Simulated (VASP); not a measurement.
Input of a VASP 6.6.1 run:

POSCAR

```
MnI2
1.0
    4.1600018707      0.0000000000      0.0000000000
   -2.0800009353      3.6026672998      0.0000000000
    0.0000000000      0.0000000000     25.2300000000
I Mn
4 2
Direct
    0.6666666667      0.3333333334      0.2972651605
    0.3333333333      0.6666666666      0.4324217202
    0.6666666667      0.3333333334      0.5675782798
    0.3333333333      0.6666666666      0.7027348395
    0.0000000000      0.0000000000      0.3648434403
    0.0000000000      0.0000000000      0.6351565597
```

The input INCAR.step1:

```
PREC = Accurate ; ENCUT = 520
EDIFF = 1E-6 ; ISMEAR = -1
SIGMA = 0.05 ; LREAL = F
LASPH = T ; NELM = 120
ALGO = Fast ; ISIF = 2
LWAVE = F ; LCHARG = T
ISPIN = 2 ; MAGMOM = 0 0 0 0 4 -4
LMAXMIX = 4 ; LDIPOL = T
IDIPOL = 3 ; DIPOL = 0.5 0.5 0.500
GGA = PE
```

File KPOINTS.step1:

```
regular mesh
0
Gamma
  5 5 1
```

Contents of INCAR.step2:

```
PREC = Accurate ; ENCUT = 520
EDIFF = 1E-6 ; ISMEAR = 0
SIGMA = 0.05 ; LREAL = F
LASPH = T ; NELM = 120
ALGO = Fast ; ISIF = 2
LWAVE = F ; LCHARG = F
ISPIN = 2 ; MAGMOM = 0 0 0 0 4 -4
LORBIT = 11 ; LMAXMIX = 4
LDIPOL = T ; IDIPOL = 3
DIPOL = 0.5 0.5 0.500 ; GGA = PE
NEDOS = 1001 ; ICHARG = 11
```

The input KPOINTS.step2:

```
regular mesh
0
Gamma
  8 8 1
```

Potentials or basis: VASP PAW PBE potentials, release 64 (I, Mn_pv).

Run with:

```bash
$ cat potpaw_PBE.64/I/POTCAR potpaw_PBE.64/Mn_pv/POTCAR > POTCAR
$ cp INCAR.step1 INCAR
$ cp KPOINTS.step1 KPOINTS
$ mpirun -np 1 vasp_std > vasp.out
$ cp INCAR.step2 INCAR
$ cp KPOINTS.step2 KPOINTS
$ mpirun -np 1 vasp_std > vasp.out
```

Question: Predict the site moments.

Answer: I +0.09, -0.09; Mn +4.39, -4.39 μB.

Question: Estimate the net moment.

Answer: 0.00 μB per cell.

States per cell in windows of 1 eV (zero at the valence-band top; states under -8 eV left out):
```
from (eV)    up  down  Mn5_d_up  Mn6_d_down  Mn5_d_down  Mn6_d_up  I1_p_down  I4_p_up
     -8.0  0.00  0.00      0.00        0.00        0.00      0.00       0.00     0.00
     -7.0  0.00  0.00      0.00        0.00        0.00      0.00       0.00     0.00
     -6.0  0.00  0.00      0.00        0.00        0.00      0.00       0.00     0.00
     -5.0  0.82  0.82      0.06        0.06        0.00      0.00       0.01     0.01
     -4.0  4.60  4.60      1.25        1.25        0.02      0.02       0.28     0.28
     -3.0  4.99  4.99      2.20        2.20        0.06      0.06       0.36     0.36
     -2.0  4.22  4.22      0.44        0.44        0.19      0.19       0.64     0.64
     -1.0  2.34  2.34      0.64        0.64        0.01      0.01       0.06     0.06
      0.0  0.03  0.03      0.01        0.01        0.00      0.00       0.00     0.00
      1.0  2.97  2.97      0.00        0.00        2.42      2.42       0.03     0.03
      2.0  2.03  2.03      0.00        0.00        1.56      1.56       0.09     0.09
      3.0  0.00  0.00      0.00        0.00        0.00      0.00       0.00     0.00
      4.0  0.00  0.00      0.00        0.00        0.00      0.00       0.00     0.00
```

 The run has no spin-orbit coupling, so splittings on I are missing.

The VASP run behind this (6 atoms in its input) took 6.2 min (wall time) on one MPI rank of Intel Xeon Platinum 8488C (Sapphire Rapids). The host was shared, so the time is rough.
